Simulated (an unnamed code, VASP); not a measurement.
# MoSe2: VASP beside the unnamed code

Aim: how closely do two programs agree when they are given the same cell, functional and k mesh?

Program: the unnamed code. Level of theory: plane waves, with VASP 6.6.1 beside it; band structure at PBE, band structure at HSE06 and band structure at PBE, spin-orbit coupling. Results are calculated unless marked as measured.

The database entry behind the starting cell has ideal inner coordinates that were not refined, so it need not match the best structure at ambient conditions.

### 1. Starting point

Symmetry: P6_3/mmc, No. 194, hexagonal system. The conventional cell has a = 3.288 Å, b = 3.288 Å, c = 12.900 Å, α = 90.00°, β = 90.00°, γ = 120.00°. Nearest to Mo lie 6 Se at 2.49 Å. Nearest to Se lie 3 Mo at 2.49 Å. Farther neighbours and most contacts between anions are not listed.

Coordinates:

```cif
data_structure
_symmetry_space_group_name_H-M 'P6_3/mmc'
_symmetry_Int_Tables_number 194
_cell_length_a 3.2880
_cell_length_b 3.2880
_cell_length_c 12.9000
_cell_angle_alpha 90.000
_cell_angle_beta 90.000
_cell_angle_gamma 120.000
_cell_volume 120.78
loop_
_atom_site_label
_atom_site_type_symbol
_atom_site_symmetry_multiplicity
_atom_site_Wyckoff_symbol
_atom_site_fract_x
_atom_site_fract_y
_atom_site_fract_z
_atom_site_occupancy
Mo1 Mo 2 c 0.33333 0.66667 0.25000 1
Se1 Se 4 f 0.33333 0.66667 0.62500 1
```

### 2. VASP: band structure, PBE

Levels along a path test the potential and the projectors away from the mesh points.

Lines of VASP's logs that name or quote its potential files are left out.

Input file INCAR:

```
SYSTEM = MoSe2
PREC = Accurate
ENCUT = 400
EDIFF = 1E-06
NELM = 100
ISMEAR = 0
SIGMA = 0.02
LREAL = .FALSE.
ALGO = Normal
GGA = PE
NBANDS = 42
LASPH = .TRUE.
LORBIT = 11
LWAVE = .FALSE.
LCHARG = .FALSE.
KPAR = 2
NCORE = 4
```

Input file POSCAR:

```
MoSe2
1.0
    3.2880000000      0.0000000000      0.0000000000
   -1.6440000000      2.8474915276      0.0000000000
    0.0000000000      0.0000000000     12.9000000000
Mo Se
2 4
Direct
    0.3333333333      0.6666666667      0.2500000000
    0.6666666667      0.3333333333      0.7500000000
    0.3333333333      0.6666666667      0.6250000000
    0.6666666667      0.3333333333      0.1250000000
    0.3333333333      0.6666666667      0.8750000000
    0.6666666667      0.3333333333      0.3750000000
```

Input file KPOINTS:

```
Automatic mesh
0
Gamma
5 5 1
0 0 0
```

Input file KPOINTS_OPT:

```
Line mode
16
Line-mode
Reciprocal
  0.00000000   0.00000000   0.00000000 GAMMA
  0.50000000   0.00000000   0.00000000 M

  0.50000000   0.00000000   0.00000000 M
  0.33333333   0.33333333   0.00000000 K

  0.33333333   0.33333333   0.00000000 K
  0.00000000   0.00000000   0.00000000 GAMMA

  0.00000000   0.00000000   0.00000000 GAMMA
  0.00000000   0.00000000   0.50000000 A

  0.00000000   0.00000000   0.50000000 A
  0.50000000   0.00000000   0.50000000 L

  0.50000000   0.00000000   0.50000000 L
  0.33333333   0.33333333   0.50000000 H

  0.33333333   0.33333333   0.50000000 H
  0.00000000   0.00000000   0.50000000 A

  0.50000000   0.00000000   0.50000000 L
  0.50000000   0.00000000   0.00000000 M

  0.33333333   0.33333333   0.00000000 K
  0.33333333   0.33333333   0.50000000 H
```

The projector-augmented-wave data sets are Mo_sv and Se (PBE family, release 64).

Command:

```bash
$ mpirun -np 8 vasp_std
```

Numbers of over 12 decimals in the logs are rounded to 6 here.

Output:

```text
[banner, memory and clock lines left out]
running    8 mpi-ranks, on    1 nodes
 distrk:  each k-point on    4 cores,    2 groups
 distr:  one band on    4 cores,    1 groups

 POSCAR found type information on POSCAR MoSe
 POSCAR found :  2 types and       6 ions
 LDA part: xc-table for (Slater+PW92), standard interpolation
 POSCAR, INCAR and KPOINTS ok, starting setup
 FFT: planning ... GRIDC
 FFT: planning ... GRID_SOFT
 FFT: planning ... GRID
 WAVECAR not read
 entering main loop
       N       E                     dE             d eps       ncg     rms          rms(c)
DAV:   1     0.364167073994E+03    0.36417E+03   -0.24095E+04   460   0.931E+02
DAV:   2    -0.245464388910E+02   -0.38871E+03   -0.37519E+03   510   0.283E+02
DAV:   3    -0.413655614270E+02   -0.16819E+02   -0.16575E+02   502   0.543E+01
DAV:   4    -0.415457905913E+02   -0.18023E+00   -0.18000E+00   496   0.584E+00
DAV:   5    -0.415472173534E+02   -0.14268E-02   -0.14262E-02   520   0.543E-01    0.272E+01
DAV:   6    -0.402872599265E+02    0.12600E+01   -0.56916E+00   440   0.147E+01    0.781E+00
DAV:   7    -0.400182573610E+02    0.26900E+00   -0.35478E+00   424   0.101E+01    0.710E+00
DAV:   8    -0.396790932993E+02    0.33916E+00   -0.45899E-01   470   0.453E+00    0.160E+00
DAV:   9    -0.396833288270E+02   -0.42355E-02   -0.76568E-02   466   0.111E+00    0.100E+00
DAV:  10    -0.396807358482E+02    0.25930E-02   -0.96299E-03   474   0.555E-01    0.158E-01
DAV:  11    -0.396809231637E+02   -0.18732E-03   -0.56700E-04   488   0.101E-01    0.809E-02
DAV:  12    -0.396809548033E+02   -0.31640E-04   -0.50213E-05   468   0.297E-02    0.304E-02
DAV:  13    -0.396809793092E+02   -0.24506E-04   -0.28823E-05   422   0.211E-02    0.176E-02
DAV:  14    -0.396809799578E+02   -0.64865E-06   -0.40256E-06   456   0.103E-02
   1 F= -.39680980E+02 E0= -.39680980E+02  d E =-.862507E-32
 Start KPOINTS_OPT (optional k-point list driver)
k-point batch [1-5\144]
       N       E                     dE             ncg
DAV:   1    -0.405108123566E+03   -0.86463E+03      468
DAV:   2    -0.249568157100E+04   -0.20906E+04      534
DAV:   3    -0.258142638089E+04   -0.85745E+02      500
DAV:   4    -0.258242624634E+04   -0.99987E+00      512
DAV:   5    -0.258243570724E+04   -0.94609E-02      504
DAV:   6    -0.258243585626E+04   -0.14902E-03      528
DAV:   7    -0.258243585940E+04   -0.31364E-05      512
DAV:   8    -0.258243585947E+04   -0.69138E-07      376
[...]
k-point batch [141-144\144]
       N       E                     dE             ncg
DAV:   1     0.120162022071E+04   -0.79081E+04      384
DAV:   2    -0.295375646277E+03   -0.14970E+04      386
DAV:   3    -0.358502270514E+03   -0.63127E+02      392
DAV:   4    -0.359118796799E+03   -0.61653E+00      376
DAV:   5    -0.359123425683E+03   -0.46289E-02      384
DAV:   6    -0.359123489311E+03   -0.63627E-04      374
DAV:   7    -0.359123490497E+03   -0.11867E-05      358
DAV:   8    -0.359123490531E+03   -0.33922E-07      280
```

OUTCAR, selected parts (step 2):

```text
ion  position               nearest neighbor table
   1  0.333  0.667  0.250-   4 2.49   6 2.49   4 2.49   6 2.49   4 2.49   6 2.49
   2  0.667  0.333  0.750-   3 2.49   5 2.49   3 2.49   5 2.49   3 2.49   5 2.49
   3  0.333  0.667  0.625-   2 2.49   2 2.49   2 2.49
   4  0.667  0.333  0.125-   1 2.49   1 2.49   1 2.49
   5  0.333  0.667  0.875-   2 2.49   2 2.49   2 2.49
   6  0.667  0.333  0.375-   1 2.49   1 2.49   1 2.49

  LATTYP: Found a hexagonal cell.
 ALAT       =     3.2880000000
 C/A-ratio  =     3.9233576642

 Subroutine GETGRP returns: Found 24 space group operations
 (whereof 12 operations were pure point group operations)

The static configuration has the point symmetry D_3d.
 The point group associated with its full space group is D_6h.

 Found      5 irreducible k-points:

   k-points           NKPTS =      5   k-points in BZ     NKDIM =      5   number of bands    NBANDS=     42

   dimension x,y,z NGX =    24 NGY =   24 NGZ =   84
   dimension x,y,z NGXF=    48 NGYF=   48 NGZF=  168

   ENCUT  =  400.0 eV  29.40 Ry    5.42 a.u.   5.36  5.36 21.04*2*pi/ulx,y,z

   NELECT =      52.0000    total number of electrons

 k-points in reciprocal lattice and weights: Automatic mesh
   0.00000000  0.00000000  0.00000000       0.040
   0.20000000  0.00000000  0.00000000       0.240
   0.40000000  0.00000000  0.00000000       0.240
   0.20000000  0.20000000  0.00000000       0.240
   0.40000000  0.20000000  0.00000000       0.240

 average (electrostatic) potential at core
       1 -75.4253       2 -75.4253       3 -52.0311       4 -52.0311       5 -52.0311
       6 -52.0311

 E-fermi :   6.7531

 k-point     1 :       0.0000    0.0000    0.0000
  band No.  band energies     occupation
    ...
     22       4.7534      2.00000
     23       4.7534      2.00000
     24       5.5039      2.00000
     25       5.7143      2.00000
     26       6.5904      2.00000
     27       8.9980      0.00000
     28       8.9980      0.00000
     29       9.0486      0.00000
     30       9.0486      0.00000
     31       9.2873      0.00000
    ...

 k-point     2 :       0.2000    0.0000    0.0000
  band No.  band energies     occupation
    ...
     22       4.2069      2.00000
     23       4.6925      2.00000
     24       5.4050      2.00000
     25       5.5718      2.00000
     26       5.6505      2.00000
     27       7.9609      0.00000
     28       8.4296      0.00000
     29       8.5632      0.00000
     30       8.6928      0.00000
     31       8.7919      0.00000
    ...

 k-point     3 :       0.4000    0.0000    0.0000
  band No.  band energies     occupation
    ...
     22       4.5409      2.00000
     23       4.9953      2.00000
     24       5.0466      2.00000
     25       5.2047      2.00000
     26       5.2378      2.00000
     27       7.9713      0.00000
     28       8.0702      0.00000
     29       8.0924      0.00000
     30       8.5837      0.00000
     31       9.1717      0.00000
    ...

  Total        4.7224791      4.7224791      9.1043231      0.0000000      0.0000000      0.0000000
  in kB       62.6464785     62.6464785    120.7742326      0.0000000      0.0000000      0.0000000
  external PRESSURE =      82.0223966 kB  Pullay stress =       0.0000000 kB

  energy-cutoff  :      400.00
  volume of cell :      120.78
      direct lattice vectors                 reciprocal lattice vectors
     3.288000000  0.000000000  0.000000000     0.304136253  0.175593148  0.000000000
    -1.644000000  2.847491528  0.000000000     0.000000000  0.351186295  0.000000000
     0.000000000  0.000000000 12.900000000     0.000000000  0.000000000  0.077519380

 POSITION                                       TOTAL-FORCE (eV/Angst)
 -----------------------------------------------------------------------------------
     -0.00000      1.89833      3.22500         0.000000      0.000000      0.000000
      1.64400      0.94916      9.67500        -0.000000      0.000000      0.000000
     -0.00000      1.89833      8.06250        -0.000000      0.000000     -1.125896
      1.64400      0.94916      1.61250        -0.000000      0.000000     -1.125896
     -0.00000      1.89833     11.28750         0.000000     -0.000000      1.125896
      1.64400      0.94916      4.83750        -0.000000      0.000000      1.125896
 -----------------------------------------------------------------------------------
    total drift:                               -0.000000      0.000000     -0.000000

  FREE ENERGIE OF THE ION-ELECTRON SYSTEM (eV)
  ---------------------------------------------------
  free  energy   TOTEN  =       -39.6809799578 eV

  energy  without entropy=      -39.6809799578  energy(sigma->0) =      -39.68097996

 total charge
# of ion       s       p       d       tot
------------------------------------------
    1        2.284   6.203   4.015  12.503
    2        2.284   6.203   4.015  12.503
    3        1.479   2.358   0.071   3.908
    4        1.479   2.358   0.071   3.908
    5        1.479   2.358   0.071   3.908
    6        1.479   2.358   0.071   3.908
--------------------------------------------------
tot         10.484  21.839   8.313  40.636

[... 2 further parts left out ...]
```

This run has no spin polarisation, so a moment on Mo, if there is one, isn't seen. Spin-orbit coupling is off here; it would split degenerate levels. At this level the cell is under a pressure of 8.2 GPa, so at these settings it is away from equilibrium.

### 3. The unnamed code: band structure, PBE

The unnamed code runs on its default PAW (the set named soft_2) files.

The same cell, functional, mesh and smearing now go to the unnamed code, which takes its cutoff from its data sets.

Input file input.yaml:

```yaml
crystal:
  lattice:
    - [3.288, 0.0, 0.0]
    - [-1.644, 2.8474915276, 0.0]
    - [0.0, 0.0, 12.9]
  atoms:
    - { symbol: Mo, position: [0.3333333333, 0.6666666667, 0.25] }
    - { symbol: Mo, position: [0.6666666667, 0.3333333333, 0.75] }
    - { symbol: Se, position: [0.3333333333, 0.6666666667, 0.625] }
    - { symbol: Se, position: [0.6666666667, 0.3333333333, 0.125] }
    - { symbol: Se, position: [0.3333333333, 0.6666666667, 0.875] }
    - { symbol: Se, position: [0.6666666667, 0.3333333333, 0.375] }
hamiltonian:
  xc: pbe
  pseudopotentials: { kind: paw }
kpoints:
  mp_grid: { grid: [5, 5, 1] }
  band_path:
    path:
      - [0.0, 0.0, 0.0]
      - [0.13333, 0.0, 0.0]
      - [0.3, 0.0, 0.0]
      - [0.46667, 0.0, 0.0]
      - [0.46667, 0.06667, 0.0]
      - [0.41111, 0.17778, 0.0]
      - [0.35556, 0.28889, 0.0]
      - [0.28889, 0.28889, 0.0]
      - [0.17778, 0.17778, 0.0]
      - [0.06667, 0.06667, 0.0]
      - [0.0, 0.0, 0.03333]
      - [0.0, 0.0, 0.2]
      - [0.0, 0.0, 0.36667]
      - [0.0, 0.0, 0.5]
      - [0.16667, 0.0, 0.5]
      - [0.3, 0.0, 0.5]
      - [0.46667, 0.0, 0.5]
      - [0.46667, 0.06667, 0.5]
      - [0.41111, 0.17778, 0.5]
      - [0.35556, 0.28889, 0.5]
      - [0.28889, 0.28889, 0.5]
      - [0.17778, 0.17778, 0.5]
      - [0.06667, 0.06667, 0.5]
      - [0.5, 0.0, 0.46667]
      - [0.5, 0.0, 0.3]
      - [0.5, 0.0, 0.13333]
      - [0.33333, 0.33333, 0.0]
      - [0.33333, 0.33333, 0.16667]
      - [0.33333, 0.33333, 0.33333]
      - [0.33333, 0.33333, 0.5]
    npoints: 1
scf:
  occupations: { method: gaussian, width: 0.02 }
  n_extra_bands: 9
output:
  forces: true
  stress: true
  eigenvalues: true
```

Command:

```bash
$ dft run input.yaml --threads 4 --pin off --max-ram 9216MiB --backend cpu --events-out ev --progress --plain --runs-dir out
```

Output:

```text
scf.n_extra_bands = 9 over 46 filled bands (N_el = 92.0): the run solves 55 bands
Engine: dft, aarch64-unknown-linux-gnu
Pseudopotentials: kind: paw
Pseudopotential: Mo, paw, valence charge 14, recommended cutoff 420 eV (normal), Mo.paw
Pseudopotential: Se, paw, valence charge 16, recommended cutoff 420 eV (normal), Se.paw
Functional definition: PBE
  parameter kappa = 0.804
  parameter beta = 0.066725
  exchange = pbe_x(kappa = kappa, mu = beta*pi^2/3)
  correlation = pbe_c(beta = beta)
Crystal: 6 atoms, lattice volume = 120.777 Å³
Basis set: ecut = 420 eV, 2395 PW (Γ), exchange–correlation on 48×48×180 points (8 copies of the dense FFT grid, shifted against one another)
Bands: 55, of which v1, the nominal top of the filled ones, is band 46 counted from 1 (45 counted from 0)
Symmetry: 24 space group operations
Space group: P63/mmc (ITA 194), of the structure as read, at distance tolerance 4.9e-5 Å
k-points: 5 of 25
Non-local potential: Mo, projectors of the file, l = 0: 3, l = 1: 2, l = 2: 2, l = 3: 1
Non-local potential: Se, projectors of the file, l = 0: 2, l = 1: 2, l = 2: 3, l = 3: 1
PAW form: soft (Blöchl's): semilocal exchange-correlation on the pseudo side does not see the compensation charge
PAW one-centre angular grid: Mo, 590 points (default); XC on 64 Gauss nodes
PAW one-centre angular grid: Se, 590 points (default); XC on 64 Gauss nodes
Initial density: superposition of atomic densities (neutral atoms: chi_scale 0, normalization atom), corrected by the library's trained network
Initial wavefunctions: pseudopotential atomic-orbital guess
Functional: x = pbe(κ = 0.804, μ = 0.219515), c = pbe(β = 0.066725)
SCF iter   1: F=—  HF=-31792.171667 eV  |F-HF|=—  |Δ(HF+E_count)|=         —  Δρ=4.91e-3  dr2=8.67e-3  ethr=1.77e-3  ⟨swp⟩=6.0  Hψ=955  notcnv=0
preconditioner: auto → Resta (q_TF=auto, 2.607 Å⁻¹)  ε∞=6.8  [insulator: Δε(μ)=0.887 eV  Ē_g=8.412 eV  σ=0.020 eV  W_gap=1.00  n_scr=40 (ndim 8)  ℏωp=20.3 eV  f_vac=0.059  D(μ)=0.00/eV (n_scr^D=0)  ε∞_Penn≈6.8]
SCF iter   2: F=—  HF=-31792.180485 eV  |F-HF|=—  |Δ(HF+E_count)|=   8.82e-3  Δρ=2.82e-3  dr2=2.59e-3  ethr=9.42e-6  ⟨swp⟩=2.0  Hψ=453  notcnv=0  defer=5
SCF iter   3: F=—  HF=-31792.184108 eV  |F-HF|=—  |Δ(HF+E_count)|=   3.62e-3  Δρ=1.08e-3  dr2=9.33e-4  ethr=2.81e-6  ⟨swp⟩=2.0  Hψ=378  notcnv=0  defer=5
SCF iter   4: F=—  HF=-31792.184572 eV  |F-HF|=—  |Δ(HF+E_count)|=   4.64e-4  Δρ=1.06e-4  dr2=1.65e-5  ethr=1.01e-6  ⟨swp⟩=2.0  Hψ=351  notcnv=0  defer=5
SCF iter   5: F=—  HF=-31792.184569 eV  |F-HF|=—  |Δ(HF+E_count)|=   3.40e-6  Δρ=3.22e-5  dr2=2.88e-6  ethr=1.80e-8  ⟨swp⟩=2.0  Hψ=481  notcnv=0  defer=5
SCF iter   6: F=—  HF=-31792.184570 eV  |F-HF|=—  |Δ(HF+E_count)|=   1.49e-6  Δρ=1.18e-5  dr2=3.04e-7  ethr=3.13e-9  ⟨swp⟩=2.0  Hψ=490  notcnv=0  defer=5
SCF iter   7: F=-31792.184570 eV  HF=-31792.184570 eV  |F-HF|=4.67e-8  |Δ(HF+E_count)|=   8.30e-8  Δρ=6.67e-6  dr2=9.41e-8  ethr=1.09e-10  ⟨swp⟩=8.6  Hψ=1106  notcnv=0
SCF 1 converged in 7 iterations: F = -31792.184570 eV  dr2 = 9.41e-8
  greatest PAW one-centre occupation: 1.000 electrons in one spin orbital (limit 2), on the Se atom at site 5 (counted from 0), in its partial waves of l = 2
NSCF: frozen V_eff on 30 k-points
SCF converged after 7 iterations
Free energy (F): -31792.184570 eV
Harris-Foulkes:  -31792.184570 eV  (|F-HF|=4.67e-8)
Internal energy: -31792.184570 eV  (E = F + TS)
E sigma→0 (E₀):  -31792.184570 eV
Fermi energy:    13.028060 eV
--- Per-component energies (eV) ---
  E_band       = -1628.101137
  E_kinetic    = 1365.829151
  E_local      = -12145.876134  (includes V_loc(G=0)·N_el)
  E_nonlocal   = -2095.840021
  E_hartree    = 5758.561054
  E_xc         = -788.350107
  E_vxc        = -856.899241  (∫ρ·V_xc dr)
  E_paw        = -14048.139810  (= ΣΔE_a)
  E_vpaw       = 587.583753  (= ΣTr[D̂ρ^β])
  E_aug_tail   = -0.002290  (compensation charges beyond the density's cutoff)
  E_ewald      = -9838.366413
  E_smearing   = -0.000000  (= −TS)
  E_closure    = 0.000000  (closes the sum)
  Σ components = -31792.184570   (vs F -31792.184570, Δ=0.00e0)
--- Forces (eV/Å), atoms counted from 1 ---
  atom   1  Mo     0.00000000    -0.00000000     0.00000000
  atom   2  Mo    -0.00000000     0.00000000    -0.00000000
  atom   3  Se     0.00000000     0.00000000    -1.08068622
  atom   4  Se    -0.00000000    -0.00000000    -1.08068622
  atom   5  Se    -0.00000000     0.00000000     1.08068622
  atom   6  Se     0.00000000    -0.00000000     1.08068622
  max |Σ_I F_I| component: 2.22e-16 eV/Å
--- Stress (GPa, compression-positive) ---
        6.283275      -0.000000      -0.000000
        0.000000       6.283275       0.000000
       -0.000000       0.000000      12.002393
  P = ⅓ Tr σ = 8.1896 GPa (81.896 kbar)
--- Band table (eV; the first three rows and the last of 5) ---
  k-point 0: bands = [... 42 lower, 10.7598, 11.5070, 11.7122, 12.5886, 14.9989, 14.9989, 15.0497, 15.0497, ... 5 higher]
  k-point 1: bands = [... 42 lower, 10.6923, 11.4080, 11.5662, 11.6513, 13.9617, 14.4315, 14.5623, 14.6924, ... 5 higher]
  k-point 2: bands = [... 42 lower, 10.9993, 11.0500, 11.2087, 11.2409, 13.9737, 14.0726, 14.0939, 14.5846, ... 5 higher]
  k-point 4: bands = [... 42 lower, 10.0486, 10.4350, 11.7004, 11.8820, 13.7660, 13.8423, 14.7246, 14.8325, ... 5 higher]
```

Wall time 2.2 s (4 threads of Arm Neoverse V1, shared host); peak memory 0.46 GiB.

The column dr2 measures how far the density is from self-consistency, as an energy; F and HF (Harris–Foulkes) agree once it is small.

### 4. Differences

Known differences besides the potentials themselves: the data sets hold 92 valence electrons in the unnamed code (default PAW (the set named soft_2) files) and 52 in VASP; the cutoff is 420 eV in the unnamed code and 400 eV in VASP. Total energies have different zeros and are not compared.

The two programs side by side:

```csv
quantity,unnamed code,VASP,difference
pressure (GPa),8.19,8.20,-0.01
gap over the path points (eV),0.859,0.854,+0.004
```

Forces (eV/Å; atoms numbered as in POSCAR):

```csv
atom,"unnamed code x, y, z","VASP x, y, z"
Mo1,"0.000, 0.000, 0.000","0.000, 0.000, 0.000"
Mo2,"0.000, 0.000, 0.000","0.000, 0.000, 0.000"
Se3,"0.000, 0.000, -1.081","0.000, 0.000, -1.126"
Se4,"0.000, 0.000, -1.081","0.000, 0.000, -1.126"
Se5,"0.000, 0.000, 1.081","0.000, 0.000, 1.126"
Se6,"0.000, 0.000, 1.081","0.000, 0.000, 1.126"
```

Levels at points of the path, from each program's valence-band top (eV; 4 filled, then empty):

```csv
k (reciprocal lattice),unnamed code,VASP
0.000 0.000 0.000,-1.83 -1.08 -0.88 0.00 2.41 2.41 2.46,-1.84 -1.09 -0.88 0.00 2.41 2.41 2.46
0.133 0.000 0.000,-1.76 -1.08 -0.72 -0.45 1.89 1.95 2.14,-1.76 -1.08 -0.72 -0.45 1.89 1.95 2.14
0.300 0.000 0.000,-1.84 -1.62 -1.60 -1.42 1.20 1.56 1.75,-1.85 -1.62 -1.60 -1.43 1.20 1.56 1.75
0.467 0.000 0.000,-1.42 -1.37 -1.23 -1.22 1.37 1.42 1.70,-1.42 -1.38 -1.23 -1.23 1.36 1.41 1.70
0.467 0.067 0.000,-1.89 -1.70 -1.10 -0.94 1.40 1.44 1.74,-1.89 -1.70 -1.10 -0.95 1.39 1.43 1.73
0.411 0.178 0.000,-2.52 -2.13 -0.93 -0.74 1.24 1.33 2.12,-2.52 -2.13 -0.93 -0.75 1.23 1.32 2.12
0.356 0.289 0.000,-2.54 -2.35 -0.70 -0.53 0.93 0.95 1.80,-2.54 -2.35 -0.71 -0.54 0.93 0.95 1.79
0.289 0.289 0.000,-2.51 -2.20 -0.83 -0.68 1.04 1.16 1.85,-2.51 -2.19 -0.84 -0.69 1.04 1.15 1.84
0.178 0.178 0.000,-1.57 -1.43 -1.31 -1.30 0.86 1.60 1.66,-1.57 -1.42 -1.32 -1.31 0.85 1.60 1.66
0.067 0.067 0.000,-1.70 -1.07 -0.67 -0.33 1.99 2.06 2.12,-1.70 -1.08 -0.67 -0.34 1.99 2.06 2.11
```

The forces differ by 21 meV/Å r.m.s., which is 4.0 % of the r.m.s. force of 0.53 eV/Å (both taken over all components). Among the levels compared at these points, filled levels agree within 8 meV and empty ones within 8 meV. The unnamed code's pressure holds a Pulay correction of 0.02 GPa; VASP's holds none.

### 5. What the set-up changes

Further runs change the set-up of one program: the unnamed code's method, potentials or start, or VASP's data sets, cutoff or form of LDA. The table gives the unnamed code less VASP for each quantity, since a change that brings one quantity closer may part another.

```csv
run,r.m.s. force difference (meV/Å),pressure (GPa),gap over the path points (eV)
as above,21,-0.013,0.0044
The unnamed code's all-electron LAPW method,21,-0.0097,0.0060
The unnamed code's larger PAW set (cutoff 640 eV),21,-0.0012,0.0056
norm-conserving potentials (cutoff 1170 eV),20,0.0037,-0.0029
```

Wall times of the further runs, in the table's order: the unnamed code 22 s, the unnamed code 3.8 s and the unnamed code 6.4 s, on 4 threads of Arm Neoverse V1, shared host.

(Part 1 of 3 ends here.)

[Lines on the potential files, build, host, timing and source positions are cut from VASP's logs without a mark.]

[Logs are printed without paths, hosts, clocks, repeated set-up lines and the standing remarks that a program may print on its own settings, such as how far it seeks lower states.]

[Hosts, paths, dates, database ids (printed as entryN), source tags and the programs' standing remarks are cut or masked in the printed files.]
